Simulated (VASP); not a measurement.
# FeP: the relaxed cell at several levels, part 2 of 4

Aim: relax FeP at several levels and hold each cell against experiment. The start is a cell from a database of measured crystal structures.

VASP 6.6.1, plane waves and PAW; the level of theory is named at each step.

Still holding for the runs below: The magnetic state follows from one typed start and may not be the lowest. Experiment finds antiferromagnetic order in this phase (below 120 K, arxiv:2003.10968), so this ferromagnetic run describes another state.

So far: The structure; Relaxation with LDA.

**2. Relaxation with LDA (continued)**

Level of this step: LDA, spin-polarised from a ferromagnetic start; plane waves and PAW (Fe, P) (VASP).

Step by step:

```
step  energy less that of the first step (eV)  largest force (eV/Å)  pressure (GPa)  volume (Å³)
   1                                   0.0000                0.3096          -16.48        92.94
   2                                   0.5162                0.4750           35.50        77.77
   3                                  -0.3720                0.1107           -0.56        86.54
   4                                  -0.3724                0.1106           -0.10        86.38
   5                                  -0.3723                0.1107            0.30        86.25
   6                                  -0.3760                0.0577            0.30        86.23
   7                                  -0.3788                0.0551            0.36        86.17
   8                                  -0.3790                0.0314           -0.90        86.54
   9                                  -0.3796                0.0356           -0.33        86.37
  10                                  -0.3798                0.0208            0.22        86.17
  11                                  -0.3799                0.0115            0.02        86.25
  12                                  -0.3799                0.0116           -0.14        86.25
  13                                  -0.3798                0.0078            0.29        86.16
  14                                  -0.3799                0.0093            0.08        86.23
```

```
conventional cell, symmetrised  before  after  change
                         a (Å)   5.187  5.065  -2.4 %
                         b (Å)   3.093  3.000  -3.0 %
                         c (Å)   5.793  5.675  -2.0 %
              volume (Å³/atom)   11.62  10.78  -7.2 %
```

The atoms that moved most (Å, as changes of fractional coordinates times the final cell):

```
atom      dx     dy      dz  length
 Fe2  -0.014  0.000  -0.009   0.017
 Fe3  -0.014  0.000   0.009   0.017
 Fe1   0.014  0.000   0.009   0.017
 Fe4   0.014  0.000  -0.009   0.017
  P7   0.006  0.000  -0.015   0.016
  P6   0.006  0.000   0.015   0.016
  P5  -0.006  0.000  -0.015   0.016
  P8  -0.006  0.000   0.015   0.016
```

Final coordinates:

```xyz
8
Lattice="5.0650 0.0000 0.0000 0.0000 2.9998 0.0000 0.0000 0.0000 5.6752" Properties=species:S:1:pos:R:3 pbc="T T T"
Fe    5.0535    2.2499    1.1445
Fe    0.0115    0.7500    4.5306
Fe    2.5439    0.7500    3.9821
Fe    2.5210    2.2499    1.6931
P     4.0963    2.2499    3.2200
P     0.9686    0.7500    2.4551
P     3.5011    0.7500    0.3825
P     1.5639    2.2499    5.2927
```

Numbers from this step:

```yaml
electrons: 52
bands: 45
irreducible_k_points: 45
symmetry_operations: 8
free_energy_toten: -67.8104 eV
energy_at_zero_smearing: -67.7922 eV
fermi_energy: 9.881 eV
pressure: 0.08003 GPa
moment_of_the_cell_from_the_last_line_of_the_log: 1.153 μB
metallic: yes
scf_cycles_over_all_ionic_steps: 104
```

Spin moment in the PAW sphere by atom:

```
atom  spin moment in the PAW sphere (μB)
 Fe1                               0.304
 Fe2                               0.304
 Fe3                               0.304
 Fe4                               0.304
  P5                              -0.010
  P6                              -0.010
  P7                              -0.010
  P8                              -0.010
```

It ends with a largest force of 0.009 eV/Å and a pressure of 0.08 GPa. The volume lies -7.2 % from that of the database's start, which holds the thermal and zero-point expansion of its experiment. LDA is known to overbind. The conventional cell has a = 5.065, b = 3.000 and c = 5.675 Å.

**3. Relaxation with PBEsol**

This step: PBEsol, spin-polarised from a ferromagnetic start; plane waves and PAW (Fe, P) (VASP 6.6.1).

PBEsol restores the gradient expansion of exchange and is tuned for the cells of solids.

Input file INCAR:

```
SYSTEM = FeP
PREC = Accurate
ENCUT = 520
EDIFF = 1E-06
NELM = 100
ISMEAR = -1
SIGMA = 0.05
LREAL = .FALSE.
ALGO = Normal
GGA = PS
NBANDS = 45
ISPIN = 2
MAGMOM = 3 3 3 3 0 0 0 0
LASPH = .TRUE.
LMAXMIX = 4
LORBIT = 11
LWAVE = .FALSE.
LCHARG = .FALSE.
KPAR = 8
IBRION = 2
NSW = 60
ISIF = 3
EDIFFG = -0.01
```

Input file POSCAR:

```
FeP
1.0
    5.1870000000      0.0000000000      0.0000000000
    0.0000000000      3.0930000000      0.0000000000
    0.0000000000      0.0000000000      5.7930000000
Fe P
4 4
Direct
    0.9950000000      0.7500000000      0.2000000000
    0.0050000000      0.2500000000      0.8000000000
    0.5050000000      0.2500000000      0.7000000000
    0.4950000000      0.7500000000      0.3000000000
    0.8100000000      0.7500000000      0.5700000000
    0.1900000000      0.2500000000      0.4300000000
    0.6900000000      0.2500000000      0.0700000000
    0.3100000000      0.7500000000      0.9300000000
```

Input file KPOINTS:

```
Automatic mesh
0
Gamma
5 9 5
0 0 0
```

PAW data sets: Fe and P (PBE family, release 64).

Launch:

```sh
$ mpirun -np 8 vasp_std
```

Output:

```text
[banner, memory and clock lines left out]
running    8 mpi-ranks, on    1 nodes
 distrk:  each k-point on    1 cores,    8 groups
 distr:  one band on    1 cores,    1 groups

 POSCAR found type information on POSCAR FeP
 POSCAR found :  2 types and       8 ions
 [... a notice as in an earlier step ...]

 [... a notice as in an earlier step ...]

 LDA part: xc-table for (Slater+PW92), standard interpolation
 POSCAR, INCAR and KPOINTS ok, starting setup
 FFT: planning ... GRIDC
 FFT: planning ... GRID_SOFT
 FFT: planning ... GRID
 WAVECAR not read
 entering main loop
       N       E                     dE             d eps       ncg     rms          rms(c)
DAV:   1     0.411166467739E+03    0.41117E+03   -0.21311E+04  8100   0.131E+03
DAV:   2    -0.276493182980E+02   -0.43882E+03   -0.40772E+03  8120   0.320E+02
DAV:   3    -0.677868745799E+02   -0.40138E+02   -0.36836E+02  9201   0.111E+02
DAV:   4    -0.697204272115E+02   -0.19336E+01   -0.19026E+01 10768   0.231E+01
DAV:   5    -0.697754924292E+02   -0.55065E-01   -0.54994E-01 10428   0.361E+00    0.360E+01
DAV:   6    -0.768345392501E+02   -0.70590E+01   -0.68245E+01 10670   0.111E+02    0.338E+01
DAV:   7    -0.643723802076E+02    0.12462E+02   -0.39424E+01  9489   0.892E+01    0.108E+01
DAV:   8    -0.646534904003E+02   -0.28111E+00   -0.40746E+00 10822   0.973E+00    0.412E+00
DAV:   9    -0.645646644877E+02    0.88826E-01   -0.23764E-01 11825   0.553E+00    0.204E+00
DAV:  10    -0.645590981544E+02    0.55663E-02   -0.28336E-02 11281   0.976E-01    0.900E-01
DAV:  11    -0.645552416336E+02    0.38565E-02   -0.34826E-03 10500   0.497E-01    0.254E-01
DAV:  12    -0.645550888605E+02    0.15277E-03   -0.62419E-04 10550   0.229E-01    0.120E-01
DAV:  13    -0.645550651602E+02    0.23700E-04   -0.59376E-05 12344   0.690E-02    0.618E-02
DAV:  14    -0.645550654953E+02   -0.33502E-06   -0.13472E-05 11761   0.271E-02    0.248E-02
DAV:  15    -0.645550657353E+02   -0.24006E-06   -0.33402E-06  8149   0.213E-02
   1 F= -.64555066E+02 E0= -.64536967E+02  d E =-.645551E+02  mag=     1.5987
 curvature:   0.00 expect dE= 0.000E+00 dE for cont linesearch  0.000E+00
 trial: gam= 0.00000 g(F)=  0.207E-01 g(S)=  0.978E+00 ort = 0.000E+00 (trialstep = 0.100E+01)
 search vector abs. value=  0.999E+00
 bond charge predicted
       N       E                     dE             d eps       ncg     rms          rms(c)
DAV:   1    -0.707702826295E+02   -0.62152E+01   -0.10571E+02  9235   0.108E+02    0.282E+01
DAV:   2    -0.705782254628E+02    0.19206E+00   -0.36112E+01 10060   0.913E+01    0.194E+01
DAV:   3    -0.647298726885E+02    0.58484E+01   -0.16412E+01  9364   0.647E+01    0.705E+00
DAV:   4    -0.643674577164E+02    0.36241E+00   -0.23059E+00 12333   0.107E+01    0.230E+00
DAV:   5    -0.643302625607E+02    0.37195E-01   -0.55866E-02 13131   0.242E+00    0.128E+00
DAV:   6    -0.643198110786E+02    0.10451E-01   -0.71479E-03 10767   0.559E-01    0.595E-01
DAV:   7    -0.643173552745E+02    0.24558E-02   -0.24529E-03 10607   0.358E-01    0.151E-01
DAV:   8    -0.643173196917E+02    0.35583E-04   -0.45512E-04 10505   0.234E-01    0.123E-01
DAV:   9    -0.643173450861E+02   -0.25394E-04   -0.10310E-04 12275   0.572E-02    0.831E-02
DAV:  10    -0.643173321729E+02    0.12913E-04   -0.13226E-05 12136   0.420E-02    0.351E-02
DAV:  11    -0.643173283632E+02    0.38097E-05   -0.10336E-05 12484   0.197E-02    0.123E-02
DAV:  12    -0.643173282148E+02    0.14844E-06   -0.92452E-07  5222   0.849E-03
   2 F= -.64317328E+02 E0= -.64301423E+02  d E =0.237738E+00  mag=     1.2677
[... from here on, the cycles between the ionic steps are left out ...]
   3 F= -.64778515E+02 E0= -.64761774E+02  d E =-.223449E+00  mag=     1.4334
   4 F= -.64778613E+02 E0= -.64761892E+02  d E =-.223547E+00  mag=     1.4305
   5 F= -.64778522E+02 E0= -.64761821E+02  d E =-.223456E+00  mag=     1.4278
   6 F= -.64785122E+02 E0= -.64769601E+02  d E =-.660054E-02  mag=     1.4192
   7 F= -.64788794E+02 E0= -.64774823E+02  d E =-.102721E-01  mag=     1.4027
   8 F= -.64789083E+02 E0= -.64775558E+02  d E =-.288859E-03  mag=     1.3993
   9 F= -.64789519E+02 E0= -.64775804E+02  d E =-.725469E-03  mag=     1.4008
  10 F= -.64789870E+02 E0= -.64776426E+02  d E =-.350679E-03  mag=     1.3905
  11 F= -.64789891E+02 E0= -.64776398E+02  d E =-.371640E-03  mag=     1.3925
 curvature:  -0.58 expect dE=-0.369E-04 dE for cont linesearch -0.432E-07
 trial: gam= 0.09181 g(F)=  0.405E-04 g(S)=  0.226E-04 ort =-0.925E-05 (trialstep = 0.102E+01)
 search vector abs. value=  0.712E-04
 bond charge predicted
       N       E                     dE             d eps       ncg     rms          rms(c)
DAV:   1    -0.647899506092E+02   -0.59419E-04   -0.23315E-03 10841   0.314E-01    0.633E-02
DAV:   2    -0.647899796046E+02   -0.28995E-04   -0.45898E-04 11378   0.268E-01    0.614E-02
DAV:   3    -0.647899262153E+02    0.53389E-04   -0.11210E-04 10372   0.165E-01    0.154E-02
DAV:   4    -0.647899239903E+02    0.22249E-05   -0.13474E-05  9793   0.201E-02    0.584E-03
DAV:   5    -0.647899236307E+02    0.35963E-06   -0.66172E-07  4910   0.964E-03
  12 F= -.64789924E+02 E0= -.64776416E+02  d E =-.327865E-04  mag=     1.3941
 trial-energy change:   -0.000033  1 .order   -0.000033   -0.000064   -0.000001
 step:   1.0468(harm=  1.0468)  dis= 0.00087  next Energy=   -64.789923 (dE=-0.326E-04)
 reached required accuracy - stopping structural energy minimisation
```

It took 4.6 min on 8 MPI ranks of Intel Xeon 6975P-C (Granite Rapids), shared host; peak memory 3.7 GiB; 36 min of CPU time.

From OUTCAR (step 3):

```text
 Found     45 irreducible k-points:

   NELECT =      52.0000    total number of electrons

 E-fermi :   9.8804

 spin component 1
 k-point     1 :       0.0000    0.0000    0.0000
  band No.  band energies     occupation
    ...
     23       9.0151      1.00000
     24       9.0388      1.00000
     25       9.0961      1.00000
     26       9.4680      0.99974
     27       9.4860      0.99962
     28      10.1734      0.00284
     29      11.3946      0.00000
     30      11.6579      0.00000
     31      13.0311      0.00000
     32      13.2713      0.00000
    ...

 k-point     2 :       0.2000    0.0000    0.0000
  band No.  band energies     occupation
    ...
     22       8.6445      1.00000
     23       8.9360      1.00000
     24       9.0715      1.00000
     25       9.3240      0.99999
     26       9.4545      0.99980
     27       9.9585      0.17327
     28      10.2477      0.00064
     29      11.8257      0.00000
     30      11.8338      0.00000
     31      12.3643      0.00000
    ...

 k-point     3 :       0.4000    0.0000    0.0000
  band No.  band energies     occupation
    ...
     22       8.6620      1.00000
     23       8.9658      1.00000
     24       9.1562      1.00000
     25       9.2574      1.00000
     26       9.2723      0.99999
     27      10.5090      0.00000
     28      11.1035      0.00000
     29      11.1912      0.00000
     30      12.3206      0.00000
     31      12.3499      0.00000
    ...

 k-point     4 :       0.0000    0.1111    0.0000
  band No.  band energies     occupation
    ...
     23       8.9886      1.00000
     24       9.0980      1.00000
     25       9.1636      1.00000
     26       9.3760      0.99996
     27       9.4822      0.99965
     28      10.2311      0.00090
     29      11.3786      0.00000
     30      11.7761      0.00000
     31      12.2612      0.00000
     32      12.5804      0.00000
    ...

  Total       -0.0025705      0.0077146     -0.0106353      0.0000000      0.0000000      0.0000000
  in kB       -0.0470265      0.1411365     -0.1945700      0.0000000      0.0000000      0.0000000
  external PRESSURE =      -0.0334867 kB  Pullay stress =       0.0000000 kB

  energy-cutoff  :      520.00
  volume of cell :       87.58
      direct lattice vectors                 reciprocal lattice vectors
     5.099543707  0.000000000  0.000000000     0.196095976  0.000000000  0.000000000
    -0.000000000  3.008805373  0.000000000    -0.000000000  0.332357822  0.000000000
     0.000000000  0.000000000  5.707685593     0.000000000  0.000000000  0.175202362

 POSITION                                       TOTAL-FORCE (eV/Angst)
 -----------------------------------------------------------------------------------
      5.08895      2.25660      1.14891         0.002038      0.000000      0.001614
      0.01059      0.75220      4.55878        -0.002038     -0.000000     -0.001614
      2.56036      0.75220      4.00275        -0.002038     -0.000000      0.001614
      2.53918      2.25660      1.70494         0.002038      0.000000     -0.001614
      4.12869      2.25660      3.23495         0.000538      0.000000     -0.000216
      0.97086      0.75220      2.47274        -0.000538     -0.000000      0.000216
      3.52063      0.75220      0.38111        -0.000538     -0.000000     -0.000216
      1.57892      2.25660      5.32658         0.000538      0.000000      0.000216
 -----------------------------------------------------------------------------------
    total drift:                                0.000000      0.000000      0.000000

  FREE ENERGIE OF THE ION-ELECTRON SYSTEM (eV)
  ---------------------------------------------------
  free  energy   TOTEN  =       -64.7899236307 eV

  energy  without entropy=      -64.7629077016  energy(sigma->0) =      -64.77641567

 total charge
# of ion       s       p       d       tot
------------------------------------------
    1        0.456   0.699   6.648   7.804
    2        0.456   0.699   6.648   7.804
    3        0.456   0.699   6.648   7.804
    4        0.456   0.699   6.648   7.804
    5        1.012   1.445   0.000   2.457
    6        1.012   1.445   0.000   2.457
    7        1.012   1.445   0.000   2.457
    8        1.012   1.445   0.000   2.457
--------------------------------------------------
tot          5.873   8.578  26.593  41.044

 magnetization (x)
# of ion       s       p       d       tot
------------------------------------------
    1        0.003   0.000   0.370   0.374
    2        0.003   0.000   0.370   0.374
    3        0.003   0.000   0.370   0.374
    4        0.003   0.000   0.370   0.374
    5       -0.002  -0.012   0.000  -0.014
    6       -0.002  -0.012   0.000  -0.014
    7       -0.002  -0.012   0.000  -0.014
    8       -0.002  -0.012   0.000  -0.014
--------------------------------------------------
tot          0.008  -0.048   1.482   1.442

[... 9 parts as in an earlier step ...]

[... 9 further parts left out ...]
```

CONTCAR:

```
FeP
   1.00000000000000
     5.0995437066131979    0.0000000000000000    0.0000000000000000
    -0.0000000000000000    3.0088053732535691    0.0000000000000000
     0.0000000000000000    0.0000000000000000    5.7076855925671079
  Fe              P
     4     4
Direct
     0.9979231756548204    0.7500000000000000    0.2012911660263464
     0.0020768243451796    0.2500000000000000    0.7987088339736536
     0.5020768243451796    0.2500000000000000    0.7012911660263464
     0.4979231756548205    0.7500000000000000    0.2987088339736536
     0.8096189844662239    0.7500000000000000    0.5667709752598679
     0.1903810155337763    0.2500000000000000    0.4332290247401325
     0.6903810155337761    0.2500000000000000    0.0667709752598676
     0.3096189844662236    0.7500000000000000    0.9332290247401321
```

The PAW data sets were made with PBE, which is usual practice but a small mismatch for other functionals.

The steps of the relaxation:

```
step  energy less that of the first step (eV)  largest force (eV/Å)  pressure (GPa)  volume (Å³)
   1                                   0.0000                0.2565          -12.64        92.94
   2                                   0.2377                0.3647           23.66        81.14
   3                                  -0.2234                0.1538           -0.24        87.82
   4                                  -0.2235                0.1548            0.01        87.72
   5                                  -0.2235                0.1559            0.30        87.62
   6                                  -0.2301                0.0787            0.34        87.55
   7                                  -0.2337                0.0534            0.40        87.44
   8                                  -0.2340                0.0395           -0.76        87.83
   9                                  -0.2345                0.0430           -0.27        87.65
  10                                  -0.2348                0.0135            0.11        87.53
  11                                  -0.2348                0.0141            0.04        87.55
  12                                  -0.2349                0.0026            0.00        87.58
```

```
conventional cell, symmetrised  before  after  change
                         a (Å)   5.187  5.100  -1.7 %
                         b (Å)   3.093  3.009  -2.7 %
                         c (Å)   5.793  5.708  -1.5 %
              volume (Å³/atom)   11.62  10.95  -5.8 %
```

The atoms that moved most (Å, as changes of fractional coordinates times the final cell):

```
atom      dx     dy      dz  length
  P6   0.002  0.000   0.018   0.019
  P7   0.002  0.000  -0.018   0.019
  P5  -0.002  0.000  -0.018   0.019
  P8  -0.002  0.000   0.018   0.019
 Fe3  -0.015  0.000   0.007   0.017
 Fe4   0.015  0.000  -0.007   0.017
 Fe1   0.015  0.000   0.007   0.017
 Fe2  -0.015  0.000  -0.007   0.017
```

Final coordinates:

```xyz
8
Lattice="5.0995 0.0000 0.0000 0.0000 3.0088 0.0000 0.0000 0.0000 5.7077" Properties=species:S:1:pos:R:3 pbc="T T T"
Fe    5.0890    2.2566    1.1489
Fe    0.0106    0.7522    4.5588
Fe    2.5604    0.7522    4.0027
Fe    2.5392    2.2566    1.7049
P     4.1287    2.2566    3.2350
P     0.9709    0.7522    2.4727
P     3.5206    0.7522    0.3811
P     1.5789    2.2566    5.3266
```

Numbers from this step:

```yaml
free_energy_toten: -64.7899 eV
energy_at_zero_smearing: -64.7764 eV
fermi_energy: 9.880 eV
pressure: -0.003349 GPa
moment_of_the_cell_from_the_last_line_of_the_log: 1.394 μB
scf_cycles_over_all_ionic_steps: 96
```

Spin moment in the PAW sphere by atom:

```
atom  spin moment in the PAW sphere (μB)
 Fe1                               0.374
 Fe2                               0.374
 Fe3                               0.374
 Fe4                               0.374
  P5                              -0.014
  P6                              -0.014
  P7                              -0.014
  P8                              -0.014
```

It ends at 10.95 Å³/atom, -5.8 % from the start, with 0.00 GPa left. The conventional cell has a = 5.100, b = 3.009 and c = 5.708 Å.

[end of part 2 of 4]

[Lines on the potential files, build, host, timing and source positions are cut from VASP's logs without a mark.]

[Logs are printed without paths, hosts, clocks, repeated set-up lines and the standing remarks that a program may print on its own settings, such as how far it seeks lower states.]

[Hosts, paths, dates, database ids (printed as entryN), source tags and the programs' standing remarks are cut or masked in the printed files.]

[A measured line is paired with the nearest computed mode of its activity, which favours agreement.]

[In band tables of VASP the shares of atoms and orbitals are scaled to a sum of 1 inside the atoms' spheres.]
